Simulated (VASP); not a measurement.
# LaP (Fm-3m) in VASP: a series of runs

The runs below take LaP through single point, with PBEsol.

All numbers are computed with VASP 6.6.1; they aren't measurements. Logs are shortened: lines on timing, memory, paths and dates and some standing lists are left out, and cuts for length are marked.

**1. The cell of the first run**

The structure is cubic, space group Fm-3m (No. 225). Conventional cell: a = 6.025 Å, b = 6.025 Å, c = 6.025 Å, α = 90.00°, β = 90.00°, γ = 90.00°. Within 4.0 Å of La (site symmetry m-3m) lie 6 P at 3.01 Å. Within 4.0 Å of P (site symmetry m-3m) lie 6 La at 3.01 Å.

**2. Single point, PBEsol**

File INCAR:

```
SYSTEM = LaP
PREC     = Accurate       ! precision mode
ENCUT    = 500            ! plane-wave cutoff, eV
EDIFF    = 1E-6           ! SCF threshold, eV
ISMEAR   = -1             ! smearing method
SIGMA    = 0.0816         ! smearing width, eV
LREAL    = .False.        ! projectors in reciprocal space
LASPH    = .True.         ! aspherical terms in the spheres
NELM     = 200            ! most SCF steps
ALGO     = Normal         ! electronic algorithm
ISIF     = 2              ! what is computed and relaxed
LWAVE    = .False.        ! write WAVECAR
LCHARG   = .False.        ! write CHGCAR
GGA      = PS             ! functional
NBANDS   = 15             ! bands
GGA_COMPAT= .False.      
LMAXMIX  = 6              ! l up to which the mixer works
```

File KPOINTS:

```
regular mesh
0
Gamma
  7 7 7
  0 0 0
```

File POSCAR:

```
LaP
1.0
    0.0000000000      3.0125000000      3.0125000000
    3.0125000000      0.0000000000      3.0125000000
    3.0125000000      3.0125000000      0.0000000000
La P
1 1
Direct
    0.0000000000      0.0000000000      0.0000000000
    0.5000000000      0.5000000000      0.5000000000
```

Potentials or basis: VASP PAW PBE potentials, release 64 (La, P).

Command:

```sh
$ cat potpaw_PBE.64/La/POTCAR potpaw_PBE.64/P/POTCAR > POTCAR
$ mpirun -np 1 vasp_std > vasp.out
```

OUTCAR:

```text
SYSTEM = LaP
   PREC = Accurate
   ENCUT = 500
   EDIFF = 1E-6
   ISMEAR = -1
   LREAL = .False.
   LASPH = .True.
   NELM = 200
   ISIF = 2
   GGA = PS

 ion  position               nearest neighbor table
   1  0.000  0.000  0.000-   2 3.01   2 3.01   2 3.01   2 3.01   2 3.01   2 3.01
   2  0.500  0.500  0.500-   1 3.01   1 3.01   1 3.01   1 3.01   1 3.01   1 3.01

  LATTYP: Found a face centered cubic cell.
 ALAT       =     6.0250000000

  Lattice vectors:

 A1 = (   0.0000000000,   3.0125000000,   3.0125000000)
 A2 = (   3.0125000000,   0.0000000000,   3.0125000000)
 A3 = (   3.0125000000,   3.0125000000,   0.0000000000)

Analysis of symmetry for initial positions (statically):
=====================================================================
 Subroutine PRICEL returns:
 Original cell was already a primitive cell.

 Routine SETGRP: Setting up the symmetry group for a
 face centered cubic supercell.

 Subroutine GETGRP returns: Found 48 space group operations
 (whereof 48 operations were pure point group operations)
 out of a pool of 48 trial point group operations.

The static configuration has the point symmetry O_h .

Analysis of symmetry for dynamics (positions and initial velocities):
=====================================================================
 Subroutine PRICEL returns:
 Original cell was already a primitive cell.

 Routine SETGRP: Setting up the symmetry group for a
 face centered cubic supercell.

 Subroutine GETGRP returns: Found 48 space group operations
 (whereof 48 operations were pure point group operations)
 out of a pool of 48 trial point group operations.

The dynamic configuration has the point symmetry O_h .

 Subroutine INISYM returns: Found 48 space group operations
 (whereof 48 operations are pure point group operations),
 and found     1 'primitive' translations

----------------------------------------------------------------------------------------

                                     Primitive cell

  volume of cell :      54.6778

  direct lattice vectors                    reciprocal lattice vectors
     0.000000000  3.012500000  3.012500000    -0.165975104  0.165975104  0.165975104
     3.012500000  0.000000000  3.012500000     0.165975104 -0.165975104  0.165975104
     3.012500000  3.012500000  0.000000000     0.165975104  0.165975104 -0.165975104

  length of vectors
     4.260318357  4.260318357  4.260318357     0.287477312  0.287477312  0.287477312

  position of ions in fractional coordinates (direct lattice)
     0.000000000  0.000000000  0.000000000
     0.500000000  0.500000000  0.500000000

  ion indices of the primitive-cell ions
   primitive index   ion index
                 1           1
                 2           2

----------------------------------------------------------------------------------------

 KPOINTS: regular mesh

Automatic generation of k-mesh.
 Grid dimensions read from file:
 generate k-points for:    7    7    7

 Generating k-lattice:

  Cartesian coordinates                     Fractional coordinates (reciprocal lattice)
    -0.023710729  0.023710729  0.023710729     0.142857143  0.000000000  0.000000000
     0.023710729 -0.023710729  0.023710729     0.000000000  0.142857143  0.000000000
     0.023710729  0.023710729 -0.023710729     0.000000000  0.000000000  0.142857143

  Length of vectors
     0.041068187  0.041068187  0.041068187

  Shift w.r.t. Gamma in fractional coordinates (k-lattice)
     0.000000000  0.000000000  0.000000000

 Subroutine IBZKPT returns following result:
 ===========================================

 Found     20 irreducible k-points:

 Following reciprocal coordinates:
            Coordinates               Weight
  0.000000  0.000000  0.000000      1.000000
  0.142857  0.000000  0.000000      8.000000
  0.285714  0.000000  0.000000      8.000000
  0.428571  0.000000  0.000000      8.000000
  0.142857  0.142857  0.000000      6.000000
  0.285714  0.142857  0.000000     24.000000
[... 12 lines left out ...]
 -0.428571  0.428571  0.142857     24.000000
 -0.285714  0.428571  0.142857     24.000000
   k-points           NKPTS =     20   k-points in BZ     NKDIM =     20   number of bands    NBANDS=     15
   number of dos      NEDOS =    301   number of ions     NIONS =      2
   total plane-waves  NPLWV =  32768
   dimension x,y,z NGX =    32 NGY =   32 NGZ =   32
   dimension x,y,z NGXF=    64 NGYF=   64 NGZF=   64
   ions per type =               1   1
   NGX,Y,Z   is equivalent  to a cutoff of  12.49, 12.49, 12.49 a.u.
   NGXF,Y,Z  is equivalent  to a cutoff of  24.97, 24.97, 24.97 a.u.
 SYSTEM =  LaP
   PREC   = accura    normal or accurate (medium, high low for compatibility)
   ISTART =      0    job   : 0-new  1-cont  2-samecut
   ICHARG =      2    charge: 1-file 2-atom 10-const
   ISPIN  =      1    spin polarized calculation?
   LNONCOLLINEAR =      F non collinear calculations
   LSORBIT =      F    spin-orbit coupling
   LASPH  =      T    aspherical Exc in radial PAW
   ENCUT  =  500.0 eV  36.75 Ry    6.06 a.u.   7.77  7.77  7.77*2*pi/ulx,y,z
   NELM   =    200;   NELMIN=  2; NELMDL= -5     # of ELM steps
   EDIFF  = 0.1E-05   stopping-criterion for ELM
   LREAL  =      F    real-space projection
   EDIFFG = 0.1E-04   stopping-criterion for IOM
   NSW    =      0    number of steps for IOM
   IBRION =     -1    ionic relax: 0-MD 1-quasi-New 2-CG
   NFREE  =      0    steps in history (QN), initial steepest desc. (CG)
   ISIF   =      2    stress and relaxation
   ISYM   =      2    0-nonsym 1-usesym 2-fastsym
   POTIM  = 0.5000    time-step for ionic-motion
   TEBEG  =    0.0;   TEEND  =   0.0 temperature during run
   PSTRESS=    0.0 pullay stress
   NELECT =      16.0000    total number of electrons
   NUPDOWN=      -1.0000    fix difference up-down
   EMIN   =  10.00;   EMAX   =-10.00  energy-range for DOS
   EFERMI =   0.00;   METHOD = LEGACY
   ISMEAR =    -1;   SIGMA  =   0.08  broadening in eV -4-tet -1-fermi 0-gaus
   EFERMI_NEDOS =   21; number of points for ismear=-14 and -15
   IALGO  =     38    algorithm
   IMIX   =      4    mixing-type and parameters
     AMIX     =   0.40;   BMIX     =  1.00
     AMIX_MAG =   1.60;   BMIX_MAG =  1.00
  volume/ion in A,a.u.               =      27.34       184.49
  Fermi-wavevector in a.u.,A,eV,Ry     =   1.086870  2.053887 16.072390  1.181287
  Thomas-Fermi vector in A             =   2.223017
   LORBIT       =      0    0 simple, 1 ext, 2 COOP (PROOUT), +10 PAW based schemes
   GGA     = PS    functional components
   LHFCALC =     F    Hartree Fock is set to
   AEXX    =    0.0000 exact exchange contribution
   IVDW    =     0    specifies the selected vdW correction
   LEPSILON=     F    determine dielectric tensor
   LRPA    =     F    only Hartree local field effects (RPA)
 non-spin polarized calculation
  energy-cutoff  :      500.00
  volume of cell :       54.68
 maximum number of plane-waves:      1411
   NGX = 15   NGY = 15   NGZ = 15

 number of electron      15.9999999 magnetization

 Free energy of the ion-electron system (eV)
  ---------------------------------------------------
  ext. energy  EPLUGINS =         0.00000000
  ---------------------------------------------------
  free energy    TOTEN  =       -14.21948552 eV

  energy without entropy =      -14.21196835  energy(sigma->0) =      -14.21572693

 E-fermi :   6.3958     XC(G=0):  -9.8512

 val. band max:        6.2581862039   @ k =   0.4286   0.4286   0.0000
 cond. band min:       6.4673782671   @ k =   0.0000   0.0000   0.0000
 fundamental gap:      0.2091920632
 Fermi energy:         6.3958338413

 k-point     1 :       0.0000    0.0000    0.0000
  band No.  band energies     occupation
      1     -25.3601      2.00000
      2      -8.8823      2.00000
      3      -8.8823      2.00000
      4      -8.8823      2.00000
      5      -2.8048      2.00000
      6       6.4674      0.58770
      7       6.4674      0.58770
      8       6.4674      0.58769
      9       8.0953      0.00000
     10       8.0953      0.00000
     11       8.0953      0.00000
     12       8.9706      0.00000
     13       8.9706      0.00000
     14       9.0761      0.00000
     15       9.6679      0.00000

 k-point     2 :       0.1429    0.0000    0.0000
  band No.  band energies     occupation
      1     -25.3509      2.00000
      2      -9.0304      2.00000
      3      -8.8923      2.00000
      4      -8.8923      2.00000
      5      -2.5341      2.00000
      6       5.6065      1.99987
      7       5.9272      1.99361
      8       5.9272      1.99361
      9       8.1252      0.00000
     10       8.3709      0.00000
     11       8.3709      0.00000
     12       9.2918      0.00000
     13       9.2918      0.00000
     14       9.3160      0.00000
     15       9.6704      0.00000

 k-point     3 :       0.2857    0.0000    0.0000
  band No.  band energies     occupation
      1     -25.3300      2.00000
      2      -9.3330      2.00000
      3      -8.9145      2.00000
      4      -8.9145      2.00000
      5      -1.9163      2.00000
      6       4.2804      2.00000
      7       5.1679      2.00000
      8       5.1679      2.00000
      9       8.3575      0.00000
     10       8.9147      0.00000
     11       8.9147      0.00000
     12       9.4717      0.00000
     13       9.4717      0.00000
     14       9.5383      0.00000
     15       9.6761      0.00000

 k-point     4 :       0.4286    0.0000    0.0000
  band No.  band energies     occupation
      1     -25.3132      2.00000
      2      -9.5524      2.00000
      3      -8.9321      2.00000
      4      -8.9321      2.00000
      5      -1.3811      2.00000
      6       3.3959      2.00000
      7       4.7334      2.00000
      8       4.7334      2.00000
      9       8.8032      0.00000
     10       9.1965      0.00000
     11       9.1965      0.00000
     12       9.5156      0.00000
     13       9.5156      0.00000
     14       9.6085      0.00000
     15       9.6806      0.00000
[... 235 lines left out ...]
 k-point    18 :      -0.4286    0.2857    0.1429
  band No.  band energies     occupation
      1     -25.3031      2.00000
      2      -9.4143      2.00000
      3      -9.1193      2.00000
      4      -9.0014      2.00000
      5      -1.7727      2.00000
      6       4.1001      2.00000
      7       5.0132      2.00000
      8       5.2592      2.00000
      9       8.3997      0.00000
     10       9.0541      0.00000
     11       9.3158      0.00000
     12       9.4273      0.00000
     13       9.5057      0.00000
     14       9.5956      0.00000
     15       9.6415      0.00000

 k-point    19 :      -0.4286    0.4286    0.1429
  band No.  band energies     occupation
      1     -25.2979      2.00000
      2      -9.3489      2.00000
      3      -9.1328      2.00000
      4      -9.0885      2.00000
      5      -2.1228      2.00000
      6       4.9441      2.00000
      7       5.3802      1.99999
      8       5.5208      1.99996
      9       7.5418      0.00000
     10       9.2276      0.00000
     11       9.4022      0.00000
     12       9.4466      0.00000
     13       9.4856      0.00000
     14       9.5880      0.00000
     15       9.6749      0.00000

 k-point    20 :      -0.2857    0.4286    0.1429
  band No.  band energies     occupation
      1     -25.2964      2.00000
      2      -9.2737      2.00000
      3      -9.2621      2.00000
      4      -9.0730      2.00000
      5      -1.9717      2.00000
      6       4.5690      2.00000
      7       5.3031      2.00000
      8       5.3393      2.00000
      9       8.3146      0.00000
     10       8.8887      0.00000
     11       9.3954      0.00000
     12       9.4411      0.00000
     13       9.4987      0.00000
     14       9.5909      0.00000
     15       9.6305      0.00000

------------------------ aborting loop because EDIFF is reached ----------------------------------------

  FORCE on cell =-STRESS in cart. coord.  units (eV):
  Direction    XX          YY          ZZ          XY          YZ          ZX
  --------------------------------------------------------------------------------------
  -------------------------------------------------------------------------------------
  Total       -0.6104956     -0.6104956     -0.6104956      0.0000000      0.0000000     -0.0000000
  in kB      -17.8888305    -17.8888305    -17.8888305      0.0000000      0.0000000     -0.0000000
  external PRESSURE =     -17.8888305 kB  Pullay stress =       0.0000000 kB

 VOLUME and BASIS-vectors are now :
 -----------------------------------------------------------------------------
  energy-cutoff  :      500.00
  volume of cell :       54.68
      direct lattice vectors                 reciprocal lattice vectors
     0.000000000  3.012500000  3.012500000    -0.165975104  0.165975104  0.165975104
     3.012500000  0.000000000  3.012500000     0.165975104 -0.165975104  0.165975104
     3.012500000  3.012500000  0.000000000     0.165975104  0.165975104 -0.165975104

 POSITION                                       TOTAL-FORCE (eV/Angst)
 -----------------------------------------------------------------------------------
      0.00000      0.00000      0.00000         0.000000     -0.000000      0.000000
      3.01250      3.01250      3.01250        -0.000000      0.000000     -0.000000
 -----------------------------------------------------------------------------------
    total drift:                                0.000000     -0.000000     -0.000000

  FREE ENERGIE OF THE ION-ELECTRON SYSTEM (eV)
  ---------------------------------------------------
  free  energy   TOTEN  =       -14.2194855206 eV

  energy  without entropy=      -14.2119683474  energy(sigma->0) =      -14.21572693
```

Wall time 34 s (1 thread of Intel Xeon 8259CL, shared host); peak memory 0.19 GiB.

Results:

| Quantity | Value |
| --- | --- |
| Free energy | -14.2195 eV |
| Pressure | -1.8 GPa |
| Band gap on the k mesh | zero (band 8 reaches 6.47 eV, above the bottom of band 9 at 6.26 eV) |

Caveat: the PAW data sets were made with another functional, which shifts forces and pressure a little; spin-orbit coupling is left out, which moves the levels of the heavy elements.

(Continued in part 2 of 2.)
